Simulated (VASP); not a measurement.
# NbB2 (P6/mmm) in VASP: notebook

NbB2 is run at these levels: r2SCAN; tasks: single point.

Everything below comes from runs of VASP 6.6.1. Logs are shortened: lines on timing, memory, paths and dates and some standing lists are left out, and cuts for length are marked.

**1. The cell of the first run**

The structure is hexagonal, space group P6/mmm (No. 191). The conventional cell has a = 3.086 Å, b = 3.086 Å, c = 3.306 Å, α = 90.00°, β = 90.00°, γ = 120.00°. Nb (site symmetry 6/mmm) has 12 B at 2.43 Å and 8 Nb at 3.09 to 3.31 Å within 3.4 Å. B (site symmetry -6m2) has 3 B at 1.78 Å and 6 Nb at 2.43 Å within 2.5 Å.

**2. Single point, r2SCAN**

POSCAR

```
NbB2
1.0
    3.0860000000      0.0000000000      0.0000000000
   -1.5430000000      2.6725543961      0.0000000000
    0.0000000000      0.0000000000      3.3060000000
Nb B
1 2
Direct
    0.0000000000      0.0000000000      0.0000000000
    0.3333333333      0.6666666667      0.5000000000
    0.6666666667      0.3333333333      0.5000000000
```

INCAR.step1

```
SYSTEM = NbB2
  PREC = Accurate
  ENCUT = 520
  ISMEAR = 0
  SIGMA = 0.1
  LREAL = .FALSE.
  LASPH = .TRUE.
  NELM = 80
  NBANDS = 16
  GGA = PE
  ALGO = Normal
  EDIFF = 1E-4
  LWAVE = .TRUE.
  LCHARG = .FALSE.
```

INCAR.step2

```
SYSTEM = NbB2
  PREC = Accurate
  ENCUT = 520
  EDIFF = 1E-6
  ISMEAR = 0
  SIGMA = 0.1
  LREAL = .FALSE.
  LASPH = .TRUE.
  NELM = 80
  ALGO = Normal
  ISIF = 2
  LWAVE = .FALSE.
  LCHARG = .FALSE.
  METAGGA = R2SCAN
  LMIXTAU = .TRUE.
  NBANDS = 16
  ISTART = 1
```

KPOINTS

```
regular mesh
0
G
  18 18 12
  0 0 0
```

Potentials or basis: VASP PAW PBE potentials, release 64 (Nb_sv, B).

Run with:

```
> cat potpaw_PBE.64/Nb_sv/POTCAR potpaw_PBE.64/B/POTCAR > POTCAR
> cp INCAR.step1 INCAR
> mpirun -np 1 vasp_std > vasp.out
> cp INCAR.step2 INCAR
> mpirun -np 1 vasp_std > vasp.out
```

OUTCAR:

```text
SYSTEM = NbB2
   PREC = Accurate
   ENCUT = 520
   EDIFF = 1E-6
   ISMEAR = 0
   LREAL = .FALSE.
   LASPH = .TRUE.
   NELM = 80
   ISIF = 2
   METAGGA = R2SCAN
   ISTART = 1

 ion  position               nearest neighbor table
   1  0.000  0.000  0.000-   2 2.43   3 2.43   2 2.43   3 2.43   3 2.43   3 2.43   2 2.43   2 2.43
                             3 2.43   3 2.43   2 2.43   2 2.43
   2  0.333  0.667  0.500-   3 1.78   3 1.78   3 1.78   1 2.43   1 2.43   1 2.43   1 2.43   1 2.43
                             1 2.43
   3  0.667  0.333  0.500-   2 1.78   2 1.78   2 1.78   1 2.43   1 2.43   1 2.43   1 2.43   1 2.43
                             1 2.43

  LATTYP: Found a hexagonal cell.
 ALAT       =     3.0860000000
 C/A-ratio  =     1.0712896954

  Lattice vectors:

 A1 = (   3.0860000000,   0.0000000000,   0.0000000000)
 A2 = (  -1.5430000000,   2.6725543961,   0.0000000000)
 A3 = (   0.0000000000,   0.0000000000,   3.3060000000)

Analysis of symmetry for initial positions (statically):
=====================================================================
 Subroutine PRICEL returns:
 Original cell was already a primitive cell.

 Routine SETGRP: Setting up the symmetry group for a
 hexagonal supercell.

 Subroutine GETGRP returns: Found 24 space group operations
 (whereof 24 operations were pure point group operations)
 out of a pool of 24 trial point group operations.

The static configuration has the point symmetry D_6h.

Analysis of symmetry for dynamics (positions and initial velocities):
=====================================================================
 Subroutine PRICEL returns:
 Original cell was already a primitive cell.

 Routine SETGRP: Setting up the symmetry group for a
 hexagonal supercell.

 Subroutine GETGRP returns: Found 24 space group operations
 (whereof 24 operations were pure point group operations)
 out of a pool of 24 trial point group operations.

The dynamic configuration has the point symmetry D_6h.

 Subroutine INISYM returns: Found 24 space group operations
 (whereof 24 operations are pure point group operations),
 and found     1 'primitive' translations

----------------------------------------------------------------------------------------

                                     Primitive cell

  volume of cell :      27.2662

  direct lattice vectors                    reciprocal lattice vectors
     3.086000000  0.000000000  0.000000000     0.324044070  0.187086931  0.000000000
    -1.543000000  2.672554396  0.000000000     0.000000000  0.374173862  0.000000000
     0.000000000  0.000000000  3.306000000     0.000000000  0.000000000  0.302480339

  length of vectors
     3.086000000  3.086000000  3.306000000     0.374173862  0.374173862  0.302480339

  position of ions in fractional coordinates (direct lattice)
     0.000000000  0.000000000  0.000000000
     0.333333333  0.666666667  0.500000000
     0.666666667  0.333333333  0.500000000

  ion indices of the primitive-cell ions
   primitive index   ion index
                 1           1
                 2           2
                 3           3

----------------------------------------------------------------------------------------

 KPOINTS: regular mesh

Automatic generation of k-mesh.
 Grid dimensions read from file:
 generate k-points for:   18   18   12

 Generating k-lattice:

  Cartesian coordinates                     Fractional coordinates (reciprocal lattice)
     0.018002448  0.010393718  0.000000000     0.055555556  0.000000000  0.000000000
     0.000000000  0.020787437  0.000000000     0.000000000  0.055555556  0.000000000
     0.000000000  0.000000000  0.025206695     0.000000000  0.000000000  0.083333333

  Length of vectors
     0.020787437  0.020787437  0.025206695

  Shift w.r.t. Gamma in fractional coordinates (k-lattice)
     0.000000000  0.000000000  0.000000000

 Subroutine IBZKPT returns following result:
 ===========================================

 Found    259 irreducible k-points:

 Following reciprocal coordinates:
            Coordinates               Weight
  0.000000  0.000000  0.000000      1.000000
  0.055556 -0.000000  0.000000      6.000000
  0.111111 -0.000000  0.000000      6.000000
  0.166667 -0.000000  0.000000      6.000000
  0.222222 -0.000000  0.000000      6.000000
  0.277778  0.000000  0.000000      6.000000
[... 16 lines left out ...]
  0.333333  0.111111  0.000000     12.000000
  0.388889  0.111111  0.000000     12.000000
 [... further k-points ...]
   k-points           NKPTS =    259   k-points in BZ     NKDIM =    259   number of bands    NBANDS=     16
   number of dos      NEDOS =    301   number of ions     NIONS =      3
   total plane-waves  NPLWV =  16128
   dimension x,y,z NGX =    24 NGY =   24 NGZ =   28
   dimension x,y,z NGXF=    48 NGYF=   48 NGZF=   56
   ions per type =               1   2
   NGX,Y,Z   is equivalent  to a cutoff of  12.93, 12.93, 14.08 a.u.
   NGXF,Y,Z  is equivalent  to a cutoff of  25.86, 25.86, 28.16 a.u.
 SYSTEM =  NbB2
   PREC   = accura    normal or accurate (medium, high low for compatibility)
   ISTART =      1    job   : 0-new  1-cont  2-samecut
   ICHARG =      0    charge: 1-file 2-atom 10-const
   ISPIN  =      1    spin polarized calculation?
   LNONCOLLINEAR =      F non collinear calculations
   LSORBIT =      F    spin-orbit coupling
   LASPH  =      T    aspherical Exc in radial PAW
   ENCUT  =  520.0 eV  38.22 Ry    6.18 a.u.   5.74  5.74  6.15*2*pi/ulx,y,z
   NELM   =     80;   NELMIN=  2; NELMDL=  0     # of ELM steps
   EDIFF  = 0.1E-05   stopping-criterion for ELM
   LREAL  =      F    real-space projection
[... 7 lines left out ...]
   TEBEG  =    0.0;   TEEND  =   0.0 temperature during run
   PSTRESS=    0.0 pullay stress
   NELECT =      19.0000    total number of electrons
   NUPDOWN=      -1.0000    fix difference up-down
   EMIN   =  10.00;   EMAX   =-10.00  energy-range for DOS
   EFERMI =   0.00;   METHOD = LEGACY
   ISMEAR =     0;   SIGMA  =   0.10  broadening in eV -4-tet -1-fermi 0-gaus
   EFERMI_NEDOS =   21; number of points for ismear=-14 and -15
   IALGO  =     38    algorithm
   IMIX   =      4    mixing-type and parameters
     AMIX     =   0.40;   BMIX     =  1.00
     AMIX_MAG =   1.60;   BMIX_MAG =  1.00
  volume/ion in A,a.u.               =       9.09        61.33
  Fermi-wavevector in a.u.,A,eV,Ry     =   1.451390  2.742730 28.661138  2.106534
  Thomas-Fermi vector in A             =   2.568893
   LORBIT       =      0    0 simple, 1 ext, 2 COOP (PROOUT), +10 PAW based schemes
   METAGGA = R2SCAN    functional components
   LHFCALC =     F    Hartree Fock is set to
   AEXX    =    0.0000 exact exchange contribution
   IVDW    =     0    specifies the selected vdW correction
   LEPSILON=     F    determine dielectric tensor
   LRPA    =     F    only Hartree local field effects (RPA)
 non-spin polarized calculation
 Gauss-broadening in eV      SIGMA  =   0.10
  energy-cutoff  :      520.00
  volume of cell :       27.27
 maximum number of plane-waves:       752
 NGX is ok and might be reduce to    24
   NGX = 11   NGY = 11   NGZ = 13

 number of electron      19.0000002 magnetization

 Free energy of the ion-electron system (eV)
  ---------------------------------------------------
  ext. energy  EPLUGINS =         0.00000000
  ---------------------------------------------------
  free energy    TOTEN  =       -41.79078242 eV

  energy without entropy =      -41.78564358  energy(sigma->0) =      -41.78821300

 E-fermi :  12.8828     XC(G=0): -14.2524

 val. band max:       12.8818543318   @ k =   0.0556   0.0556   0.2500
 cond. band min:      12.8833811785   @ k =   0.1667   0.0556   0.0833
 fundamental gap:      0.0015268468
 Fermi energy:        12.8828030768

 k-point     1 :       0.0000    0.0000    0.0000
  band No.  band energies     occupation
      1     -44.8116      2.00000
      2     -20.2931      2.00000
      3     -19.7994      2.00000
      4     -19.7994      2.00000
      5      -2.5121      2.00000
      6       8.2636      2.00000
[... 8 lines left out ...]
     15      17.3380      0.00000
     16      17.3565      0.00000

 k-point     2 :       0.0556   -0.0000    0.0000
  band No.  band energies     occupation
      1     -44.8085      2.00000
      2     -20.2887      2.00000
      3     -19.8261      2.00000
      4     -19.8053      2.00000
      5      -2.4436      2.00000
      6       8.0789      2.00000
[... 8 lines left out ...]
     15      17.7872      0.00000
     16      17.9285      0.00000

 k-point     3 :       0.1111   -0.0000    0.0000
  band No.  band energies     occupation
      1     -44.7996      2.00000
      2     -20.2760      2.00000
      3     -19.9024      2.00000
      4     -19.8222      2.00000
      5      -2.2413      2.00000
      6       7.5824      2.00000
[... 8 lines left out ...]
     15      18.4594      0.00000
     16      18.9957      0.00000

 k-point     4 :       0.1667   -0.0000    0.0000
  band No.  band energies     occupation
      1     -44.7860      2.00000
      2     -20.2564      2.00000
      3     -20.0176      2.00000
      4     -19.8479      2.00000
      5      -1.9147      2.00000
      6       6.8912      2.00000
[... 8 lines left out ...]
     15      19.5270      0.00000
     16      19.6758      0.00000

 k-point     5 :       0.2222   -0.0000    0.0000
  band No.  band energies     occupation
      1     -44.7691      2.00000
      2     -20.2323      2.00000
      3     -20.1563      2.00000
      4     -19.8794      2.00000
      5      -1.4771      2.00000
      6       6.1019      2.00000
[... 8 lines left out ...]
     15      19.4264      0.00000
     16      20.8610      0.00000

 k-point     6 :       0.2778    0.0000    0.0000
  band No.  band energies     occupation
      1     -44.7512      2.00000
      2     -20.3008      2.00000
      3     -20.2065      2.00000
      4     -19.9126      2.00000
      5      -0.9438      2.00000
      6       5.2713      2.00000
[... 8 lines left out ...]
     15      19.7300      0.00000
     16      22.3255      0.00000
[... 267 lines left out ...]
 k-point    21 :       0.2222    0.1111    0.0000
  band No.  band energies     occupation
      1     -44.7457      2.00000
      2     -20.3152      2.00000
      3     -20.1986      2.00000
      4     -19.9542      2.00000
      5      -0.7638      2.00000
      6       5.2518      2.00000
[... 8 lines left out ...]
     15      19.7857      0.00000
     16      21.8259      0.00000

 k-point    22 :       0.2778    0.1111    0.0000
  band No.  band energies     occupation
      1     -44.7297      2.00000
      2     -20.4299      2.00000
      3     -20.1757      2.00000
      4     -19.9943      2.00000
      5      -0.1537      2.00000
      6       4.4847      2.00000
[... 8 lines left out ...]
     15      20.0587      0.00000
     16      22.5245      0.00000

 k-point    23 :       0.3333    0.1111    0.0000
  band No.  band energies     occupation
      1     -44.7167      2.00000
      2     -20.5220      2.00000
      3     -20.1570      2.00000
      4     -20.0268      2.00000
      5       0.5221      2.00000
      6       3.6922      2.00000
[... 8 lines left out ...]
     15      20.9431      0.00000
     16      22.0852      0.00000

 k-point    24 :       0.3889    0.1111    0.0000
  band No.  band energies     occupation
      1     -44.7082      2.00000
      2     -20.5814      2.00000
      3     -20.1447      2.00000
      4     -20.0480      2.00000
      5       1.2400      2.00000
      6       2.9019      2.00000
[... 8 lines left out ...]
     15      21.5313      0.00000
     16      21.6799      0.00000

 [... further k-points ...]

------------------------ aborting loop because EDIFF is reached ----------------------------------------

  FORCE on cell =-STRESS in cart. coord.  units (eV):
  Direction    XX          YY          ZZ          XY          YZ          ZX
  --------------------------------------------------------------------------------------
  -------------------------------------------------------------------------------------
  Total        0.8520785      0.8520785      0.6624398      0.0000000      0.0000000      0.0000000
  in kB       50.0685304     50.0685304     38.9252749      0.0000000      0.0000000      0.0000000
  external PRESSURE =      46.3541119 kB  Pullay stress =       0.0000000 kB

 VOLUME and BASIS-vectors are now :
 -----------------------------------------------------------------------------
  energy-cutoff  :      520.00
  volume of cell :       27.27
      direct lattice vectors                 reciprocal lattice vectors
     3.086000000  0.000000000  0.000000000     0.324044070  0.187086931  0.000000000
    -1.543000000  2.672554396  0.000000000     0.000000000  0.374173862  0.000000000
     0.000000000  0.000000000  3.306000000     0.000000000  0.000000000  0.302480339

 POSITION                                       TOTAL-FORCE (eV/Angst)
 -----------------------------------------------------------------------------------
      0.00000      0.00000      0.00000        -0.000000      0.000000     -0.000000
     -0.00000      1.78170      1.65300         0.000000      0.000000      0.000000
      1.54300      0.89085      1.65300        -0.000000      0.000000     -0.000000
 -----------------------------------------------------------------------------------
    total drift:                               -0.000000      0.000000     -0.000000

  FREE ENERGIE OF THE ION-ELECTRON SYSTEM (eV)
  ---------------------------------------------------
  free  energy   TOTEN  =       -41.7907824229 eV

  energy  without entropy=      -41.7856435750  energy(sigma->0) =      -41.78821300
```

Run time: 5.6 min. Hardware: 1 thread of Intel Xeon Platinum 8259CL at 2.50GHz (Skylake/Cascade Lake), shared host; peak memory 0.24 GiB.

Results:

- Free energy: -41.7908 eV
- Pressure: 4.6 GPa
- Band gap on the k mesh: zero (an odd number of electrons rules out a gap without spin polarisation)

Levels at points of the mesh, in eV from the Fermi level:
```csv
k point,band 6,band 7,band 8,band 9,band 10,band 11,band 12,band 13
"(0.00, 0.00, 0.00)",-4.62,-4.62,-4.54,-3.49,1.32,1.32,3.34,3.34
"(0.50, 0.00, 0.00)",-10.65,-5.63,-4.75,-4.59,0.31,1.76,2.72,3.38
"(0.00, 0.00, 0.50)",-9.22,-2.13,-2.13,-1.91,-1.91,-1.25,-1.25,0.70
"(0.50, 0.00, 0.50)",-8.85,-6.71,-6.24,-3.76,2.29,3.11,3.65,5.32
```

Caveat: the cell stands under pressure; the PAW data sets were made with another functional, which shifts forces and pressure a little.

**3. Single point, r2SCAN**

This run uses another cell than the first one, of 9.23 Å³/atom.

POSCAR

```
NbB2
1.0
    3.1032220681      0.0000000000      0.0000000000
   -1.5516110340      2.6874691446      0.0000000000
    0.0000000000      0.0000000000      3.3209281623
Nb B
1 2
Direct
    0.0000000000      0.0000000000      0.0000000000
    0.3333333333      0.6666666667      0.5000000000
    0.6666666667      0.3333333333      0.5000000000
```

INCAR.step1

```
  ALGO = Normal
  EDIFF = 1E-4
  ENCUT = 520
  GGA = PE
  ISMEAR = 0
  LASPH = T
  LCHARG = F
  LREAL = F
  LWAVE = T
  NBANDS = 16
  NELM = 80
  PREC = Accurate
  SIGMA = 0.1
```

INCAR.step2

```
  ALGO = Normal
  EDIFF = 1E-7
  ENCUT = 520
  ISIF = 2
  ISMEAR = 0
  ISTART = 1
  LASPH = T
  LCHARG = F
  LMIXTAU = T
  LREAL = F
  LWAVE = F
  METAGGA = R2SCAN
  NBANDS = 16
  NELM = 80
  PREC = Accurate
  SIGMA = 0.1
```

KPOINTS

```
k-points
0
Gamma
  18 18 12
```

Potentials or basis: VASP PAW PBE potentials, release 64 (Nb_sv, B).

Run with:

```
> cat potpaw_PBE.64/Nb_sv/POTCAR potpaw_PBE.64/B/POTCAR > POTCAR
> cp INCAR.step1 INCAR
> mpirun -np 1 vasp_std > vasp.out
> cp INCAR.step2 INCAR
> mpirun -np 1 vasp_std > vasp.out
```

Run time: 6.3 min. Hardware: 1 thread of Intel Xeon Platinum 8259CL at 2.50GHz (Skylake/Cascade Lake), shared host; peak memory 0.24 GiB.

Results (log left out):

| Property | Result |
| --- | --- |
| Free energy | -41.7970 eV |
| Pressure | -0.2 GPa |
| Band gap on the k mesh | zero (an odd number of electrons rules out a gap without spin polarisation) |

Stress tensor (GPa, compression positive):
```
-0.09  0.00  0.00
 0.00 -0.09  0.00
 0.00  0.00 -0.36
```

Levels at points of the mesh, in eV from the Fermi level:
| k point | band 6 | band 7 | band 8 | band 9 | band 10 | band 11 | band 12 | band 13 |
| --- | --- | --- | --- | --- | --- | --- | --- | --- |
| (0.00, 0.00, 0.00) | -4.56 | -4.56 | -4.46 | -3.46 | 1.29 | 1.29 | 3.29 | 3.29 |
| (0.50, 0.00, 0.00) | -10.61 | -5.54 | -4.67 | -4.55 | 0.30 | 1.75 | 2.65 | 3.30 |
| (0.00, 0.00, 0.50) | -9.14 | -2.11 | -2.11 | -1.88 | -1.88 | -1.23 | -1.23 | 0.70 |
| (0.50, 0.00, 0.50) | -8.81 | -6.62 | -6.15 | -3.76 | 2.24 | 3.03 | 3.59 | 5.20 |

Caveat: the PAW data sets were made with another functional, which shifts forces and pressure a little.
